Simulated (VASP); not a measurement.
# Li (Fm-3m) in VASP: single point with LDA

Aim: the single point of Li with LDA.

All numbers are computed with VASP 6.6.1; they aren't measurements. Logs are shortened: lines on timing, memory, paths and dates and some standing lists are left out, and cuts for length are marked.

### Step 1. The structure

Symmetry: Fm-3m, No. 225, cubic system. The conventional cell has a = 4.404 Å, b = 4.404 Å, c = 4.404 Å, α = 90.00°, β = 90.00°, γ = 90.00°. Li (site symmetry m-3m) is surrounded by 12 Li at 3.11 Å.

This isn't the form of Li at room conditions, which is bcc.

### Step 2. Single point, LDA

Contents of INCAR:

```
SYSTEM = Li
PREC     = Accurate       ! precision mode
ENCUT    = 520            ! plane-wave cutoff, eV
EDIFF    = 1E-6           ! SCF threshold, eV
ISMEAR   = 1              ! smearing method
SIGMA    = 0.2            ! smearing width, eV
LREAL    = .False.        ! projectors in reciprocal space
LASPH    = .True.         ! aspherical terms in the spheres
NELM     = 100            ! most SCF steps
ALGO     = Normal         ! electronic algorithm
ISIF     = 2              ! what is computed and relaxed
LWAVE    = .False.        ! write WAVECAR
LCHARG   = .False.        ! write CHGCAR
NBANDS   = 8              ! bands
```

Contents of KPOINTS:

```
regular mesh
0
Gamma
  7 7 7
  0 0 0
```

Contents of POSCAR:

```
Li
1.0
    0.0000000000      2.2020000000      2.2020000000
    2.2020000000      0.0000000000      2.2020000000
    2.2020000000      2.2020000000      0.0000000000
Li
1
Direct
    0.0000000000      0.0000000000      0.0000000000
```

Potentials or basis: VASP PAW LDA potentials, release 64 (Li_sv).

Launch:

```sh
$ cat potpaw_LDA.64/Li_sv/POTCAR > POTCAR
$ mpirun -np 1 vasp_std > vasp.out
```

OUTCAR:

```text
SYSTEM = Li
   PREC = Accurate
   ENCUT = 520
   EDIFF = 1E-6
   ISMEAR = 1
   LREAL = .False.
   LASPH = .True.
   NELM = 100
   ISIF = 2

 ion  position               nearest neighbor table
   1  0.000  0.000  0.000-

  LATTYP: Found a face centered cubic cell.
 ALAT       =     4.4040000000

  Lattice vectors:

 A1 = (   0.0000000000,   2.2020000000,   2.2020000000)
 A2 = (   2.2020000000,   0.0000000000,   2.2020000000)
 A3 = (   2.2020000000,   2.2020000000,   0.0000000000)

Analysis of symmetry for initial positions (statically):
=====================================================================
 Subroutine PRICEL returns:
 Original cell was already a primitive cell.

 Routine SETGRP: Setting up the symmetry group for a
 face centered cubic supercell.

 Subroutine GETGRP returns: Found 48 space group operations
 (whereof 48 operations were pure point group operations)
 out of a pool of 48 trial point group operations.

The static configuration has the point symmetry O_h .

Analysis of symmetry for dynamics (positions and initial velocities):
=====================================================================
 Subroutine PRICEL returns:
 Original cell was already a primitive cell.

 Routine SETGRP: Setting up the symmetry group for a
 face centered cubic supercell.

 Subroutine GETGRP returns: Found 48 space group operations
 (whereof 48 operations were pure point group operations)
 out of a pool of 48 trial point group operations.

The dynamic configuration has the point symmetry O_h .

 Subroutine INISYM returns: Found 48 space group operations
 (whereof 48 operations are pure point group operations),
 and found     1 'primitive' translations

----------------------------------------------------------------------------------------

                                     Primitive cell

  volume of cell :      21.3541

  direct lattice vectors                    reciprocal lattice vectors
     0.000000000  2.202000000  2.202000000    -0.227066303  0.227066303  0.227066303
     2.202000000  0.000000000  2.202000000     0.227066303 -0.227066303  0.227066303
     2.202000000  2.202000000  0.000000000     0.227066303  0.227066303 -0.227066303

  length of vectors
     3.114098264  3.114098264  3.114098264     0.393290374  0.393290374  0.393290374

  position of ions in fractional coordinates (direct lattice)
     0.000000000  0.000000000  0.000000000

  ion indices of the primitive-cell ions
   primitive index   ion index
                 1           1

----------------------------------------------------------------------------------------

 KPOINTS: regular mesh

Automatic generation of k-mesh.
 Grid dimensions read from file:
 generate k-points for:    7    7    7

 Generating k-lattice:

  Cartesian coordinates                     Fractional coordinates (reciprocal lattice)
    -0.032438043  0.032438043  0.032438043     0.142857143  0.000000000  0.000000000
     0.032438043 -0.032438043  0.032438043     0.000000000  0.142857143  0.000000000
     0.032438043  0.032438043 -0.032438043     0.000000000  0.000000000  0.142857143

  Length of vectors
     0.056184339  0.056184339  0.056184339

  Shift w.r.t. Gamma in fractional coordinates (k-lattice)
     0.000000000  0.000000000  0.000000000

 Subroutine IBZKPT returns following result:
 ===========================================

 Found     20 irreducible k-points:

 Following reciprocal coordinates:
            Coordinates               Weight
  0.000000  0.000000  0.000000      1.000000
  0.142857  0.000000  0.000000      8.000000
  0.285714  0.000000  0.000000      8.000000
  0.428571  0.000000  0.000000      8.000000
  0.142857  0.142857  0.000000      6.000000
  0.285714  0.142857  0.000000     24.000000
[... 12 lines left out ...]
 -0.428571  0.428571  0.142857     24.000000
 -0.285714  0.428571  0.142857     24.000000
   k-points           NKPTS =     20   k-points in BZ     NKDIM =     20   number of bands    NBANDS=      8
   number of dos      NEDOS =    301   number of ions     NIONS =      1
   total plane-waves  NPLWV =  13824
   dimension x,y,z NGX =    24 NGY =   24 NGZ =   24
   dimension x,y,z NGXF=    48 NGYF=   48 NGZF=   48
   ions per type =               1
   NGX,Y,Z   is equivalent  to a cutoff of  12.81, 12.81, 12.81 a.u.
   NGXF,Y,Z  is equivalent  to a cutoff of  25.62, 25.62, 25.62 a.u.
 SYSTEM =  Li
   PREC   = accura    normal or accurate (medium, high low for compatibility)
   ISTART =      0    job   : 0-new  1-cont  2-samecut
   ICHARG =      2    charge: 1-file 2-atom 10-const
   ISPIN  =      1    spin polarized calculation?
   LNONCOLLINEAR =      F non collinear calculations
   LSORBIT =      F    spin-orbit coupling
   LASPH  =      T    aspherical Exc in radial PAW
   ENCUT  =  520.0 eV  38.22 Ry    6.18 a.u.   5.79  5.79  5.79*2*pi/ulx,y,z
   NELM   =    100;   NELMIN=  2; NELMDL= -5     # of ELM steps
   EDIFF  = 0.1E-05   stopping-criterion for ELM
   LREAL  =      F    real-space projection
   EDIFFG = 0.1E-04   stopping-criterion for IOM
   NSW    =      0    number of steps for IOM
   IBRION =     -1    ionic relax: 0-MD 1-quasi-New 2-CG
   NFREE  =      0    steps in history (QN), initial steepest desc. (CG)
   ISIF   =      2    stress and relaxation
   ISYM   =      2    0-nonsym 1-usesym 2-fastsym
   POTIM  = 0.5000    time-step for ionic-motion
   TEBEG  =    0.0;   TEEND  =   0.0 temperature during run
   PSTRESS=    0.0 pullay stress
   NELECT =       3.0000    total number of electrons
   NUPDOWN=      -1.0000    fix difference up-down
   EMIN   =  10.00;   EMAX   =-10.00  energy-range for DOS
   EFERMI =   0.00;   METHOD = LEGACY
   ISMEAR =     1;   SIGMA  =   0.20  broadening in eV -4-tet -1-fermi 0-gaus
   EFERMI_NEDOS =   21; number of points for ismear=-14 and -15
   IALGO  =     38    algorithm
   IMIX   =      4    mixing-type and parameters
     AMIX     =   0.40;   BMIX     =  1.00
     AMIX_MAG =   1.60;   BMIX_MAG =  1.00
  volume/ion in A,a.u.               =      21.35       144.10
  Fermi-wavevector in a.u.,A,eV,Ry     =   0.851049  1.608250  9.854489  0.724285
  Thomas-Fermi vector in A             =   1.967122
   LORBIT       =      0    0 simple, 1 ext, 2 COOP (PROOUT), +10 PAW based schemes
   GGA     = CA    functional components
   LHFCALC =     F    Hartree Fock is set to
   AEXX    =    0.0000 exact exchange contribution
   IVDW    =     0    specifies the selected vdW correction
   LEPSILON=     F    determine dielectric tensor
   LRPA    =     F    only Hartree local field effects (RPA)
 non-spin polarized calculation
 Methfessel and Paxton  Order N= 1 SIGMA  =   0.20
  energy-cutoff  :      520.00
  volume of cell :       21.35
 maximum number of plane-waves:       583
   NGX = 11   NGY = 11   NGZ = 11

 number of electron       3.0000005 magnetization

 Free energy of the ion-electron system (eV)
  ---------------------------------------------------
  ext. energy  EPLUGINS =         0.00000000
  ---------------------------------------------------
  free energy    TOTEN  =        -2.05033260 eV

  energy without entropy =       -2.05033634  energy(sigma->0) =       -2.05033385

 E-fermi :   0.6815     XC(G=0):  -7.0137

 val. band max:        0.2211085372   @ k =   0.4286   0.2857   0.0000
 cond. band min:       0.7997022524   @ k =  -0.4286   0.1429   0.0000
 fundamental gap:      0.5785937152
 Fermi energy:         0.6815438085

 k-point     1 :       0.0000    0.0000    0.0000
  band No.  band energies     occupation
      1     -45.2598      2.00000
      2      -2.9725      2.00000
      3      14.0561      0.00000
      4      14.0561      0.00000
      5      14.0561      0.00000
      6      18.1025      0.00000
      7      18.1025      0.00000
      8      18.1025      0.00000

 k-point     2 :       0.1429    0.0000    0.0000
  band No.  band energies     occupation
      1     -45.2568      2.00000
      2      -2.6206      2.00000
      3      11.2364      0.00000
      4      13.4749      0.00000
      5      13.4749      0.00000
      6      17.3469      0.00000
      7      19.0933      0.00000
      8      19.0933      0.00000

 k-point     3 :       0.2857    0.0000    0.0000
  band No.  band energies     occupation
      1     -45.2499      2.00000
      2      -1.5718      2.00000
      3       7.1288      0.00000
      4      12.7610      0.00000
      5      12.7611      0.00000
      6      17.8364      0.00000
      7      18.0577      0.00000
      8      18.0578      0.00000

 k-point     4 :       0.4286    0.0000    0.0000
  band No.  band energies     occupation
      1     -45.2444      2.00000
      2      -0.0027      2.00001
      3       3.9179     -0.00000
      4      12.4584      0.00000
      5      12.4584      0.00000
      6      16.7150      0.00000
      7      16.7150      0.00000
      8      17.2812      0.00000

 k-point     5 :       0.1429    0.1429    0.0000
  band No.  band energies     occupation
      1     -45.2557      2.00000
      2      -2.5012      2.00000
      3      12.0296      0.00000
      4      12.0296      0.00000
      5      13.9699      0.00000
      6      14.7439      0.00000
      7      17.4237      0.00000
      8      20.9456      0.00000
[... 133 lines left out ...]
 k-point    18 :      -0.4286    0.2857    0.1429
  band No.  band energies     occupation
      1     -45.2409      2.00000
      2       1.0926     -0.01331
      3       4.3350     -0.00000
      4       8.1736      0.00000
      5       9.9553      0.00000
      6      15.3646      0.00000
      7      18.6389      0.00000
      8      20.9145      0.00000

 k-point    19 :      -0.4286    0.4286    0.1429
  band No.  band energies     occupation
      1     -45.2392      2.00000
      2       1.6975     -0.00000
      3       5.8868      0.00000
      4       5.8977      0.00000
      5       8.8406      0.00000
      6      14.9195      0.00000
      7      15.9090      0.00000
      8      23.3387      0.00000

 k-point    20 :      -0.2857    0.4286    0.1429
  band No.  band energies     occupation
      1     -45.2387      2.00000
      2       3.1312     -0.00000
      3       3.4635     -0.00000
      4       5.9647      0.00000
      5       9.0124      0.00000
      6      15.6914      0.00000
      7      18.9391      0.00000
      8      20.9437      0.00000

------------------------ aborting loop because EDIFF is reached ----------------------------------------

  FORCE on cell =-STRESS in cart. coord.  units (eV):
  Direction    XX          YY          ZZ          XY          YZ          ZX
  --------------------------------------------------------------------------------------
  -------------------------------------------------------------------------------------
  Total       -0.2092816     -0.2092816     -0.2092816     -0.0000000     -0.0000000      0.0000000
  in kB      -15.7021678    -15.7021678    -15.7021678     -0.0000000     -0.0000000      0.0000000
  external PRESSURE =     -15.7021678 kB  Pullay stress =       0.0000000 kB

 VOLUME and BASIS-vectors are now :
 -----------------------------------------------------------------------------
  energy-cutoff  :      520.00
  volume of cell :       21.35
      direct lattice vectors                 reciprocal lattice vectors
     0.000000000  2.202000000  2.202000000    -0.227066303  0.227066303  0.227066303
     2.202000000  0.000000000  2.202000000     0.227066303 -0.227066303  0.227066303
     2.202000000  2.202000000  0.000000000     0.227066303  0.227066303 -0.227066303

 POSITION                                       TOTAL-FORCE (eV/Angst)
 -----------------------------------------------------------------------------------
      0.00000      0.00000      0.00000        -0.000000     -0.000000      0.000000
 -----------------------------------------------------------------------------------
    total drift:                               -0.000000      0.000000     -0.000000

  FREE ENERGIE OF THE ION-ELECTRON SYSTEM (eV)
  ---------------------------------------------------
  free  energy   TOTEN  =        -2.0503326033 eV

  energy  without entropy=       -2.0503363390  energy(sigma->0) =       -2.05033385
```

Run time: 2.4 s. Hardware: 1 thread of Intel Xeon Platinum 8488C (Sapphire Rapids), shared host; peak memory 0.11 GiB.

What came out:

| Quantity | Value |
| --- | --- |
| Free energy | -2.0503 eV |
| Band gap on the k mesh | none (metal or under the smearing width) |

Levels at points of the mesh, in eV from the Fermi level:
```csv
k point,band 1,band 2,band 3,band 4,band 5,band 6,band 7
"(0.00, 0.00, 0.00)",-45.94,-3.65,13.37,13.37,13.37,17.42,17.42
```

Caveat: the cutoff is under 1.25 times the usual one of these potentials, so pressure, stress and relaxed cells hold a basis-set (Pulay) error.
